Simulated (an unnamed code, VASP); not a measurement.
# Cross-check of SiC214 between VASP and the unnamed code, part 2 of 2

Aim: how closely do two programs agree when they are given the same cell, functional and k mesh? Of the first pair: The structure shown is the start of the unnamed-code relaxation below; VASP solves that cell, so the two are compared at the walk's first step.

VASP 6.6.1 and the unnamed code.

So far. Step 3 (VASP: single point, LDA, start cell, pair 1): The run ends at a pressure of 3.82 GPa, with forces up to 2.8 eV/Å.

## 4. Differences

Known differences besides the potentials themselves: VASP starts from the moments at which the unnamed code ended; the two LDA forms differ slightly; the cutoff is 420 eV in the unnamed code and 520 eV in VASP (PREC = Accurate, projectors in real space); VASP's log shows a relativistic correction to its local exchange, the unnamed code's none. Total energies have different zeros and are not compared.

Forces on 9 of the 215 atoms, those with the largest forces and the largest differences (eV/Å; atoms numbered as in POSCAR):

| atom | unnamed code x, y, z | VASP x, y, z |
| --- | --- | --- |
| C105 | -0.340, -0.340, -2.787 | -0.339, -0.339, -2.778 |
| C108 | -2.775, 0.300, -0.300 | -2.763, 0.263, -0.284 |
| C109 | 0.300, -2.775, -0.300 | 0.263, -2.763, -0.284 |
| C110 | 0.300, 0.300, 2.775 | 0.265, 0.265, 2.730 |
| C112 | -0.340, 2.787, 0.340 | -0.331, 2.763, 0.336 |
| C113 | 2.787, -0.340, 0.340 | 2.763, -0.331, 0.336 |
| C134 | 0.002, 0.009, -0.004 | -0.029, 0.020, -0.036 |
| C176 | -0.763, 0.319, 0.763 | -0.736, 0.314, 0.761 |
| C182 | 0.009, 0.002, -0.004 | 0.020, -0.029, -0.036 |

The forces differ by 13 meV/Å r.m.s., which is 4.4 % of the r.m.s. force of 0.304 eV/Å (both taken over all components). Moments aren't recorded for both runs of this pair, so they may hold unlike magnetic states. The cell carries a charge of -1 e against a uniform background, so its pressure also hangs on how the neutralising background is counted, and in a defect's cell a gap may be the spacing between its levels.

## 5. The unnamed code: relaxation, LDA

This run makes the geometry at which the two programs are then compared.

The structure compared here is the end of the unnamed-code relaxation.

This is the run of step 2 again, met here at its other cell.

## 6. VASP: single point, LDA, relaxed atoms in a fixed cell, pair 2

The same cell, functional (in two slightly different forms), mesh and smearing now go to VASP, with its own data sets.

File INCAR:

```
SYSTEM = SiC214
PREC = Accurate
ENCUT = 520
EDIFF = 1E-06
NELM = 200
ISMEAR = -1
SIGMA = 0.01
LREAL = Auto
ALGO = Normal
GGA = PW92
NELECT = 861
NBANDS = 581
ISPIN = 2
MAGMOM = 0 0 0 0 0 0 0 0 0 0 0 0 0 0 0 0 0 0 0 0 0 0 0 0 0 0 0 0 0 0 0 0 0 0 0 0 0 0 0 0 0 0 0 0 0 0 0 0 0 0 0 0 0 0 0 0 0 0 0 0 0 0 0 0 0 0 0 0 0 0 0 0 0 0 0 0 0 0 0 0 0 0 0 0 0 0 0 0 0 0 0 0 0 0 0 0 0 0 0 0 0 0 0 0 0.05 0 0 0.05 0.05 0.05 0 0.05 0.05 0 0 0 0 0 0 0 0 0 0 0 0 0 0 0 0 0 0 0 0 0 0 0 0 0 0 0 0 0 0 0 0 0 0 0 0 0 0 0 0 0 0 0 0 0 0 0 0 0 0 0 0 0 0 0 0 0 0 0 0 0 0 0 0 0 0 0 0 0 0 0 0 0 0 0 0 0 0 0 0 0 0 0 0 0 0 0 0 0 0 0 0 0 0 0 0 0 0 0 0 0 0.02
LORBIT = 11
LWAVE = .FALSE.
LCHARG = .FALSE.
ISIF = 2
NUPDOWN = 1
LASPH = .TRUE.
GGA_COMPAT = .FALSE.
```

File POSCAR:

```
SiC214
1.0
   10.5952089400      0.0000000000      0.0000000000
    0.0000000000     10.5952089400      0.0000000000
    0.0000000000      0.0000000000     10.5952089400
C Si
214 1
Direct
    0.9998000000      0.9998000000      0.1665600000
    0.0004400000      0.1667600000      0.9995600000
[... 13 atom lines left out ...]
    0.2532600000      0.2532600000      0.5805600000
[... 19 atom lines left out ...]
    0.1663700000      0.5005200000      0.4994800000
    0.0838900000      0.4172800000      0.5827200000
[... 1 atom line left out ...]
    0.2475700000      0.4160800000      0.4128600000
    0.2475700000      0.5871400000      0.5839200000
[... 2 atom lines left out ...]
    0.1691200000      0.3351800000      0.6648200000
[... 3 atom lines left out ...]
    0.2532600000      0.4194400000      0.7467400000
[... 34 atom lines left out ...]
    0.3331700000      0.1646800000      0.3311600000
[... 1 atom line left out ...]
    0.5005200000      0.1663700000      0.4994800000
    0.4172800000      0.0838900000      0.5827200000
    0.4160800000      0.2475700000      0.4128600000
[... 1 atom line left out ...]
    0.5871400000      0.2475700000      0.5839200000
[... 1 atom line left out ...]
    0.3351800000      0.1691200000      0.6648200000
[... 3 atom lines left out ...]
    0.4194400000      0.2532600000      0.7467400000
[... 5 atom lines left out ...]
    0.4993800000      0.4993800000      0.1672300000
    0.4161400000      0.4161400000      0.2497100000
[... 2 atom lines left out ...]
    0.5814800000      0.5814800000      0.2524600000
    0.3329600000      0.3329600000      0.4898600000
    0.3295200000      0.5005800000      0.3309000000
    0.5005800000      0.3295200000      0.3309000000
    0.4065300000      0.5837000000      0.4163000000
    0.5837000000      0.4065300000      0.4163000000
    0.5837000000      0.5837000000      0.5934700000
    0.3351800000      0.3351800000      0.8308800000
    0.3329600000      0.5101400000      0.6670400000
    0.5101400000      0.3329600000      0.6670400000
    0.5005200000      0.5005200000      0.8336300000
    0.4172800000      0.4172800000      0.9161100000
    0.4160800000      0.5871400000      0.7524300000
    0.5871400000      0.4160800000      0.7524300000
[... 9 atom lines left out ...]
    0.3295200000      0.6691000000      0.4994200000
[... 1 atom line left out ...]
    0.4972300000      0.6634100000      0.3365900000
    0.4993800000      0.8327700000      0.5006200000
    0.4161400000      0.7502900000      0.5838600000
[... 1 atom line left out ...]
    0.5814800000      0.7475400000      0.4185200000
[... 1 atom line left out ...]
    0.3331700000      0.6688400000      0.8353200000
[... 1 atom line left out ...]
    0.5005800000      0.6691000000      0.6704800000
[... 37 atom lines left out ...]
    0.6691000000      0.3295200000      0.4994200000
    0.6634100000      0.4972300000      0.3365900000
[... 1 atom line left out ...]
    0.8327700000      0.4993800000      0.5006200000
    0.7502900000      0.4161400000      0.5838600000
    0.7475400000      0.5814800000      0.4185200000
[... 3 atom lines left out ...]
    0.6691000000      0.5005800000      0.6704800000
[... 14 atom lines left out ...]
    0.6634100000      0.6634100000      0.5027700000
[... 15 atom lines left out ...]
    0.4583300000      0.4583300000      0.5416700000
```

File KPOINTS:

```
Automatic mesh
0
Gamma
1 1 1
0 0 0
```

PAW data sets: C and Si (LDA family, release 64).

Started as:

```
> export OMP_NUM_THREADS=3
> mpirun -np 1 vasp_gam
```

Numbers of over 12 decimals in the logs are rounded to 6 here.

Output:

```text
[banner, memory and clock lines left out]
running    1 mpi-ranks, on    1 nodes
[...]
Offloading initialized ...    1 GPUs detected
[...]
[... a notice as in an earlier step ...]

 LDA part: xc-table for (Slater(with rela. corr.)+PW92), standard interpolation
 POSCAR, INCAR and KPOINTS ok, starting setup
[...]
entering main loop
       N       E                     dE             d eps       ncg     rms          rms(c)
DAV:   1     0.597704284862E+04    0.59770E+04   -0.52651E+05  2324   0.155E+03
DAV:   2    -0.165984942598E+04   -0.76369E+04   -0.71539E+04  3046   0.355E+02
DAV:   3    -0.223868981126E+04   -0.57884E+03   -0.57249E+03  2920   0.934E+01
DAV:   4    -0.225220420834E+04   -0.13514E+02   -0.13447E+02  2888   0.156E+01
DAV:   5    -0.225255583710E+04   -0.35163E+00   -0.35086E+00  2912   0.231E+00BRMIX: very serious problems
 the old and the new charge density differ
 old charge density:   860.00000 new  861.00000
    0.620E+01
DAV:   6    -0.218102081269E+04    0.71535E+02   -0.54500E+01  2720   0.895E+00    0.358E+01
DAV:   7    -0.215690054847E+04    0.24120E+02   -0.66030E+01  2728   0.976E+00    0.791E+00
DAV:   8    -0.215682989603E+04    0.70652E-01   -0.27405E+00  2840   0.213E+00    0.204E+00
DAV:   9    -0.215682984375E+04    0.52282E-04   -0.14586E-01  2856   0.541E-01    0.770E-01
[...]
DAV:  13    -0.215682988664E+04    0.46969E-05   -0.48058E-05  3040   0.147E-02    0.219E-02
DAV:  14    -0.215682988858E+04   -0.19348E-05   -0.22850E-05  2952   0.780E-03    0.883E-03
DAV:  15    -0.215682988895E+04   -0.37493E-06   -0.38454E-06  2280   0.264E-03
   1 F= -.21568299E+04 E0= -.21568230E+04  d E =-.138629E-01  mag=     1.0000
```

OUTCAR, selected parts (step 6):

```text
 magnetization (x)
# of ion       s       p       d       tot
------------------------------------------
    1        0.000   0.001   0.000   0.001
    2        0.000   0.001   0.000   0.001
    3        0.000   0.001   0.000   0.001
    4        0.000   0.001   0.000   0.001
    5        0.000   0.001   0.000   0.001
    6       -0.000   0.000   0.000   0.000
[...]
213        0.000   0.001   0.000   0.001
  214        0.000   0.001   0.000   0.001
  215       -0.002  -0.005   0.000  -0.007
--------------------------------------------------
tot          0.047   0.621   0.000   0.668
```

The run ends at a pressure of 4.11 GPa, with forces up to 0.029 eV/Å.

## 7. Comparison

What differs besides the data sets and the points named for the pairs above, as far as they apply: site moments are counted in spheres of each program's own size. Total energies have different zeros and are not compared.

Compared:

| quantity | unnamed code | VASP | difference |
| --- | --- | --- | --- |
| total moment, fixed by the input (μB) | 1.00 | 1.00 | 0.00 |
| moment on C105 (μB) | 0.05 | 0.07 | -0.01 |
| moment on C113 (μB) | 0.05 | 0.07 | -0.01 |
| moment on C109 (μB) | 0.05 | 0.07 | -0.01 |
| moment on C110 (μB) | 0.05 | 0.07 | -0.01 |
| moment on C108 (μB) | 0.05 | 0.07 | -0.01 |
| moment on C112 (μB) | 0.05 | 0.07 | -0.01 |

The cell carries a charge of -1 e against a uniform background, so its pressure also hangs on how the neutralising background is counted, and in a defect's cell a gap may be the spacing between its levels.

## 8. What came out

```json
{"r.m.s. force difference (single point, LDA, start cell, pair 1)": "4.4 % of the r.m.s. force", "difference in moment on C105 (single point, LDA, relaxed atoms in a fixed cell, pair 2)": "-0.015 μB"}
```

In words: The r.m.s. force difference is 4.4 % of the r.m.s. force (single point, LDA, start cell, pair 1), beyond the 3 % picked in this series as the mark of a large difference. What causes the difference of the single point, LDA, start cell, pair 1 pair stays open here. Such differences can come from data sets, numerical settings and the points named under the comparisons, not from the functional's error against experiment.

[Lines on the potential files, build, host, timing and source positions are cut from VASP's logs without a mark.]

[Logs are printed without paths, hosts, clocks, repeated set-up lines and the standing remarks that a program may print on its own settings, such as how far it seeks lower states.]

[Hosts, paths, dates, database ids (printed as entryN), source tags and the programs' standing remarks are cut or masked in the printed files.]

[VASP runs that did not converge can be left out without a line of their own.]
